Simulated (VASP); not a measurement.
# SiGe (Cm) in VASP: a series of runs

Runs on SiGe. Level: PBEsol. Tasks: single point.

Program: VASP 6.6.1. These are calculated values, not measurements. Logs are shortened: lines on timing, memory, paths and dates and some standing lists are left out, and cuts for length are marked.

**1. The cell of the first run**

Symmetry: Cm, No. 8, monoclinic system. Conventional cell: a = 6.756 Å, b = 3.901 Å, c = 6.443 Å, α = 90.00°, β = 90.00°, γ = 90.00°. Within 3.2 Å of Si (site symmetry m) lie 4 Ge at 2.39 to 2.48 Å. Si (site symmetry m) has 4 Ge at 2.18 to 2.97 Å within 3.0 Å. Ge (site symmetry m) has 4 Si at 2.18 to 2.97 Å within 3.0 Å. Within 3.2 Å of Ge (site symmetry m) lie 4 Si at 2.39 to 2.41 Å.

**2. Single point, PBEsol (atom 3 (Ge) moved +0.600 Å along Cartesian [0 1 0])**

The input, INCAR:

```
ALGO = Normal
EDIFF = 1E-6
ENCUT = 500
GGA = PS
GGA_COMPAT = False
ISIF = 2
ISMEAR = 0
LASPH = True
LCHARG = False
LREAL = False
LWAVE = False
NBANDS = 26
NELM = 120
PREC = Accurate
SIGMA = 0.03
```

The input, KPOINTS:

```
k-points
0
Gamma
  12 12 6
```

The input, POSCAR:

```
SiGe
1.0
    3.9005968931      0.0000000000      0.0000000000
   -1.9502984466      3.3780159994      0.0000000000
    0.0000000000      0.0000000000      6.4433927721
Si Ge
2 2
Direct
    0.6666666667      0.3333333333      0.8745463420
    0.3333333333      0.6666666667      0.3745463420
    0.7554761927      0.5109523855      0.5004526580
    0.3333333333      0.6666666667      0.0004526580
```

Potentials or basis: VASP PAW PBE potentials, release 64 (Si, Ge_d).

The run is started by

```console
> cat potpaw_PBE.64/Si/POTCAR potpaw_PBE.64/Ge_d/POTCAR > POTCAR
> mpirun -np 1 vasp_std > vasp.out
```

OUTCAR:

```text
EDIFF = 1E-6
   ENCUT = 500
   GGA = PS
   ISIF = 2
   ISMEAR = 0
   LASPH = True
   LREAL = False
   NELM = 120
   PREC = Accurate

 ion  position               nearest neighbor table
   1  0.667  0.333  0.875-   4 2.39   4 2.39   4 2.39   3 2.48
   2  0.333  0.667  0.375-   3 2.18   3 2.18   4 2.41   3 2.97
   3  0.755  0.511  0.500-   2 2.18   2 2.18   1 2.48   2 2.97
   4  0.333  0.667  0.000-   1 2.39   1 2.39   1 2.39   2 2.41

  LATTYP: Found a hexagonal cell.
 ALAT       =     3.9005968931
 C/A-ratio  =     1.6518991705

  Lattice vectors:

 A1 = (   3.9005968931,   0.0000000000,   0.0000000000)
 A2 = (  -1.9502984466,   3.3780159994,   0.0000000000)
 A3 = (   0.0000000000,   0.0000000000,   6.4433927721)

Analysis of symmetry for initial positions (statically):
=====================================================================
 Subroutine PRICEL returns:
 Original cell was already a primitive cell.

 Routine SETGRP: Setting up the symmetry group for a
 hexagonal supercell.

 Subroutine GETGRP returns: Found  2 space group operations
 (whereof  2 operations were pure point group operations)
 out of a pool of 24 trial point group operations.

The static configuration has the point symmetry C_1h.

Analysis of symmetry for dynamics (positions and initial velocities):
=====================================================================
 Subroutine PRICEL returns:
 Original cell was already a primitive cell.

 Routine SETGRP: Setting up the symmetry group for a
 hexagonal supercell.

 Subroutine GETGRP returns: Found  2 space group operations
 (whereof  2 operations were pure point group operations)
 out of a pool of 24 trial point group operations.

The dynamic configuration has the point symmetry C_1h.

 Subroutine INISYM returns: Found  2 space group operations
 (whereof  2 operations are pure point group operations),
 and found     1 'primitive' translations

----------------------------------------------------------------------------------------

                                     Primitive cell

  volume of cell :      84.8999

  direct lattice vectors                    reciprocal lattice vectors
     3.900596893  0.000000000  0.000000000     0.256371019  0.148015877  0.000000000
    -1.950298447  3.378015999  0.000000000     0.000000000  0.296031754  0.000000000
     0.000000000  0.000000000  6.443392772     0.000000000  0.000000000  0.155197741

  length of vectors
     3.900596893  3.900596893  6.443392772     0.296031754  0.296031754  0.155197741

  position of ions in fractional coordinates (direct lattice)
     0.666666667  0.333333333  0.874546342
     0.333333333  0.666666667  0.374546342
     0.755476193  0.510952385  0.500452658
     0.333333333  0.666666667  0.000452658

  ion indices of the primitive-cell ions
   primitive index   ion index
                 1           1
                 2           2
                 3           3
                 4           4

----------------------------------------------------------------------------------------

 KPOINTS: k-points

Automatic generation of k-mesh.
 Grid dimensions read from file:
 generate k-points for:   12   12    6

 Generating k-lattice:

  Cartesian coordinates                     Fractional coordinates (reciprocal lattice)
     0.021364252  0.012334656  0.000000000     0.083333333  0.000000000  0.000000000
     0.000000000  0.024669313  0.000000000     0.000000000  0.083333333  0.000000000
     0.000000000  0.000000000  0.025866290     0.000000000  0.000000000  0.166666667

  Length of vectors
     0.024669313  0.024669313  0.025866290

  Shift w.r.t. Gamma in fractional coordinates (k-lattice)
     0.000000000  0.000000000  0.000000000

 Subroutine IBZKPT returns following result:
 ===========================================

 Found    242 irreducible k-points:

 Following reciprocal coordinates:
            Coordinates               Weight
  0.000000  0.000000  0.000000      1.000000
  0.083333  0.000000  0.000000      4.000000
  0.000000  0.083333  0.000000      2.000000
  0.166667  0.000000  0.000000      4.000000
  0.000000  0.166667  0.000000      2.000000
  0.250000  0.000000  0.000000      4.000000
[... 16 lines left out ...]
 -0.083333  0.416667  0.000000      4.000000
 -0.416667  0.333333  0.000000      4.000000
 [... further k-points ...]
   k-points           NKPTS =    242   k-points in BZ     NKDIM =    242   number of bands    NBANDS=     26
   number of dos      NEDOS =    301   number of ions     NIONS =      4
   total plane-waves  NPLWV =  37632
   dimension x,y,z NGX =    28 NGY =   28 NGZ =   48
   dimension x,y,z NGXF=    56 NGYF=   56 NGZF=   96
   ions per type =               2   2
   NGX,Y,Z   is equivalent  to a cutoff of  11.93, 11.93, 12.38 a.u.
   NGXF,Y,Z  is equivalent  to a cutoff of  23.87, 23.87, 24.77 a.u.
 SYSTEM =  unknown system
   PREC   = accura    normal or accurate (medium, high low for compatibility)
   ISTART =      0    job   : 0-new  1-cont  2-samecut
   ICHARG =      2    charge: 1-file 2-atom 10-const
   ISPIN  =      1    spin polarized calculation?
   LNONCOLLINEAR =      F non collinear calculations
   LSORBIT =      F    spin-orbit coupling
   LASPH  =      T    aspherical Exc in radial PAW
   ENCUT  =  500.0 eV  36.75 Ry    6.06 a.u.   7.11  7.11 11.75*2*pi/ulx,y,z
   NELM   =    120;   NELMIN=  2; NELMDL= -5     # of ELM steps
   EDIFF  = 0.1E-05   stopping-criterion for ELM
   LREAL  =      F    real-space projection
   EDIFFG = 0.1E-04   stopping-criterion for IOM
   NSW    =      0    number of steps for IOM
   IBRION =     -1    ionic relax: 0-MD 1-quasi-New 2-CG
   NFREE  =      0    steps in history (QN), initial steepest desc. (CG)
   ISIF   =      2    stress and relaxation
   ISYM   =      2    0-nonsym 1-usesym 2-fastsym
   POTIM  = 0.5000    time-step for ionic-motion
   TEBEG  =    0.0;   TEEND  =   0.0 temperature during run
   PSTRESS=    0.0 pullay stress
   NELECT =      36.0000    total number of electrons
   NUPDOWN=      -1.0000    fix difference up-down
   EMIN   =  10.00;   EMAX   =-10.00  energy-range for DOS
   EFERMI =   0.00;   METHOD = LEGACY
   ISMEAR =     0;   SIGMA  =   0.03  broadening in eV -4-tet -1-fermi 0-gaus
   EFERMI_NEDOS =   21; number of points for ismear=-14 and -15
   IALGO  =     38    algorithm
   IMIX   =      4    mixing-type and parameters
     AMIX     =   0.40;   BMIX     =  1.00
     AMIX_MAG =   1.60;   BMIX_MAG =  1.00
  volume/ion in A,a.u.               =      21.22       143.23
  Fermi-wavevector in a.u.,A,eV,Ry     =   1.229910  2.324192 20.581230  1.512678
  Thomas-Fermi vector in A             =   2.364779
   LORBIT       =      0    0 simple, 1 ext, 2 COOP (PROOUT), +10 PAW based schemes
   GGA     = PS    functional components
   LHFCALC =     F    Hartree Fock is set to
   AEXX    =    0.0000 exact exchange contribution
   IVDW    =     0    specifies the selected vdW correction
   LEPSILON=     F    determine dielectric tensor
   LRPA    =     F    only Hartree local field effects (RPA)
 non-spin polarized calculation
 Gauss-broadening in eV      SIGMA  =   0.03
  energy-cutoff  :      500.00
  volume of cell :       84.90
 maximum number of plane-waves:      2187
   NGX = 15   NGY = 15   NGZ = 23

 number of electron      35.9999975 magnetization

 Free energy of the ion-electron system (eV)
  ---------------------------------------------------
  ext. energy  EPLUGINS =         0.00000000
  ---------------------------------------------------
  free energy    TOTEN  =       -20.03639168 eV

  energy without entropy =      -20.03597228  energy(sigma->0) =      -20.03618198

 E-fermi :   5.7681     XC(G=0):  -9.9089

 val. band max:        5.7586942889   @ k =  -0.2500   0.1667   0.0000
 cond. band min:       5.7838071345   @ k =   0.0000   0.0000   0.0000
 fundamental gap:      0.0251128456
 Fermi energy:         5.7680518971

 k-point     1 :       0.0000    0.0000    0.0000
  band No.  band energies     occupation
      1     -19.2745      2.00000
      2     -19.2490      2.00000
      3     -19.2231      2.00000
      4     -19.2161      2.00000
      5     -19.2116      2.00000
      6     -19.0043      2.00000
[... 18 lines left out ...]
     25      10.9140      0.00000
     26      11.4652      0.00000

 k-point     2 :       0.0833    0.0000    0.0000
  band No.  band energies     occupation
      1     -19.2736      2.00000
      2     -19.2492      2.00000
      3     -19.2229      2.00000
      4     -19.2162      2.00000
      5     -19.2116      2.00000
      6     -19.0041      2.00000
[... 18 lines left out ...]
     25      10.7970      0.00000
     26      11.1961      0.00000

 k-point     3 :       0.0000    0.0833    0.0000
  band No.  band energies     occupation
      1     -19.2747      2.00000
      2     -19.2487      2.00000
      3     -19.2228      2.00000
      4     -19.2159      2.00000
      5     -19.2117      2.00000
      6     -19.0038      2.00000
[... 18 lines left out ...]
     25      11.0108      0.00000
     26      11.6796      0.00000

 k-point     4 :       0.1667    0.0000    0.0000
  band No.  band energies     occupation
      1     -19.2713      2.00000
      2     -19.2498      2.00000
      3     -19.2222      2.00000
      4     -19.2165      2.00000
      5     -19.2117      2.00000
      6     -19.0036      2.00000
[... 18 lines left out ...]
     25      10.4713      0.00000
     26      11.5042      0.00000
[... 496 lines left out ...]
      1     -19.2659      2.00000
      2     -19.2511      2.00000
      3     -19.2204      2.00000
      4     -19.2166      2.00000
      5     -19.2114      2.00000
      6     -19.0027      2.00000
[... 18 lines left out ...]
     25      11.8597      0.00000
     26      12.3857      0.00000

 k-point    23 :      -0.0833    0.4167    0.0000
  band No.  band energies     occupation
      1     -19.2769      2.00000
      2     -19.2463      2.00000
      3     -19.2199      2.00000
      4     -19.2136      2.00000
      5     -19.2123      2.00000
      6     -19.0005      2.00000
[... 18 lines left out ...]
     25      12.6079      0.00000
     26      12.9596      0.00000

 k-point    24 :      -0.4167    0.3333    0.0000
  band No.  band energies     occupation
      1     -19.2627      2.00000
      2     -19.2527      2.00000
      3     -19.2203      2.00000
      4     -19.2173      2.00000
      5     -19.2116      2.00000
      6     -19.0027      2.00000
[... 18 lines left out ...]
     25      12.0208      0.00000
     26      12.7535      0.00000

 [... further k-points ...]
[... 5 lines left out ...]
  --------------------------------------------------------------------------------------
  -------------------------------------------------------------------------------------
  Total        6.4532542     -1.5601569     -0.1435666      0.0000000     -0.8677661      0.0000000
  in kB      121.7816844    -29.4422838     -2.7092973      0.0000000    -16.3759273      0.0000000
  external PRESSURE =      29.8767011 kB  Pullay stress =       0.0000000 kB

 VOLUME and BASIS-vectors are now :
 -----------------------------------------------------------------------------
  energy-cutoff  :      500.00
  volume of cell :       84.90
      direct lattice vectors                 reciprocal lattice vectors
     3.900596893  0.000000000  0.000000000     0.256371019  0.148015877  0.000000000
    -1.950298447  3.378015999  0.000000000     0.000000000  0.296031754  0.000000000
     0.000000000  0.000000000  6.443392772     0.000000000  0.000000000  0.155197741

 POSITION                                       TOTAL-FORCE (eV/Angst)
 -----------------------------------------------------------------------------------
      1.95030      1.12601      5.63505        -0.000000      0.428364     -0.412253
     -0.00000      2.25201      2.41335        -0.000000      2.416292     -1.746277
      1.95030      1.72601      3.22461         0.000000     -2.751091      2.119768
     -0.00000      2.25201      0.00292         0.000000     -0.093564      0.038762
 -----------------------------------------------------------------------------------
    total drift:                               -0.000001      0.000002      0.001099

  FREE ENERGIE OF THE ION-ELECTRON SYSTEM (eV)
  ---------------------------------------------------
  free  energy   TOTEN  =       -20.0363916816 eV

  energy  without entropy=      -20.0359722796  energy(sigma->0) =      -20.03618198
```

It took 8.3 min on 1 thread of Oxide Virtual Turin-like, shared host; peak memory 0.46 GiB.

Results:

```yaml
Free_energy: -20.0364 eV
Pressure: 3.0 GPa
Largest_force: 3.473 eV/Å
Band_gap_on_the_k_mesh: zero (bands 18 and 19 overlap by 1.00 eV)
```

Forces in eV/Å, atoms in the order of the input:
```
Si   0.000  0.428 -0.412
Si   0.000  2.416 -1.746
Ge   0.000 -2.751  2.120
Ge   0.000 -0.094  0.039
```

Levels at points of the mesh, in eV from the Fermi level:
| k point | band 16 | band 17 | band 18 | band 19 | band 20 | band 21 |
| --- | --- | --- | --- | --- | --- | --- |
| (0.00, 0.00, 0.00) | -0.78 | -0.60 | 0.02 | 0.68 | 1.07 | 1.86 |
| (0.50, 0.00, 0.00) | -3.67 | -3.01 | -1.32 | -0.06 | 1.57 | 2.67 |
| (0.00, 0.50, 0.00) | -4.01 | -2.50 | -2.18 | -0.50 | 1.27 | 1.75 |
| (0.00, 0.00, 0.50) | -1.19 | -1.18 | 0.50 | 0.98 | 1.02 | 1.25 |
| (0.50, 0.00, 0.50) | -2.96 | -2.51 | -1.55 | -0.02 | 0.17 | 1.31 |
| (0.00, 0.50, 0.50) | -3.40 | -2.98 | -2.74 | -0.02 | 0.59 | 1.10 |

Caveat: the cell differs from its parent crystal (atom 3 (Ge) moved +0.600 Å along Cartesian [0 1 0]); the stress differs along the axes, from -3 to 12 GPa; the PAW data sets were made with another functional, which shifts forces and pressure a little.

**3. Single point, PBEsol (atom 3 (Ge) moved -0.400 Å along Cartesian [0 1 0])**

The input, INCAR:

```
PREC = Accurate ; ENCUT = 500
EDIFF = 1E-6 ; ISMEAR = 0
SIGMA = 0.03 ; LREAL = F
LASPH = T ; NELM = 120
ALGO = Normal ; ISIF = 2
LWAVE = F ; LCHARG = T
GGA = PS ; LELF = T
LVHAR = T ; NBANDS = 26
GGA_COMPAT = F
```

The input, KPOINTS:

```
Automatic mesh
0
Gamma
  12 12 6
```

POSCAR: that of step 2 with these lines changed.

```diff
@@ -10,3 +10,3 @@
     0.3333333333      0.6666666667      0.3745463420
-    0.7554761927      0.5109523855      0.5004526580
+    0.6074603159      0.2149206319      0.5004526580
     0.3333333333      0.6666666667      0.0004526580
```

Potentials or basis: VASP PAW PBE potentials, release 64 (Si, Ge_d).

The run is started by

```console
> cat potpaw_PBE.64/Si/POTCAR potpaw_PBE.64/Ge_d/POTCAR > POTCAR
> mpirun -np 1 vasp_std > vasp.out
```

It took 8.3 min on 1 thread of Oxide Virtual Turin-like, shared host; peak memory 0.47 GiB.

The run converged. Its results:

* Free energy: -20.0323 eV
* Pressure: 3.7 GPa
* Largest force: 7.256 eV/Å
* Band gap on the k mesh: zero (bands 18 and 19 overlap by 0.56 eV)

Forces in eV/Å, atoms in the order of the input:
```
Si   0.000 -0.316 -0.228
Si   0.000 -6.758 -1.850
Ge   0.000  6.959  2.055
Ge   0.000  0.115  0.023
```

Stress tensor (GPa, compression positive):
```
-3.83  0.00  0.00
 0.00 13.84  7.90
 0.00  7.90  1.06
```

Levels at points of the mesh, in eV from the Fermi level:
```csv
k point,band 14,band 15,band 16,band 17,band 18,band 19,band 20,band 21,band 22,band 23
"(0.00, 0.00, 0.00)",-2.33,-1.25,-0.86,0.02,0.31,0.77,1.19,1.33,2.17,2.64
"(0.50, 0.00, 0.00)",-6.01,-4.99,-3.26,-2.82,-1.57,-0.16,1.54,2.76,3.03,4.23
"(0.00, 0.50, 0.00)",-7.23,-4.52,-3.67,-3.12,-1.40,0.52,2.43,3.26,3.48,4.57
"(0.00, 0.00, 0.50)",-4.65,-1.83,-1.07,-1.07,0.28,0.85,1.13,1.50,2.95,3.05
"(0.50, 0.00, 0.50)",-6.97,-3.29,-2.94,-2.54,-1.99,0.15,0.64,1.27,1.94,5.59
"(0.00, 0.50, 0.50)",-7.55,-2.65,-2.62,-2.43,-2.25,0.01,0.82,1.39,2.27,5.68
```

Caveat: the cell differs from its parent crystal (atom 3 (Ge) moved -0.400 Å along Cartesian [0 1 0]); the stress differs along the axes, from -4 to 14 GPa; semilocal functionals underestimate gaps, and a narrow one can read as zero; the PAW data sets were made with another functional, which shifts forces and pressure a little.

The gap in the log of VASP goes by the Fermi energy; the results here count the filled bands.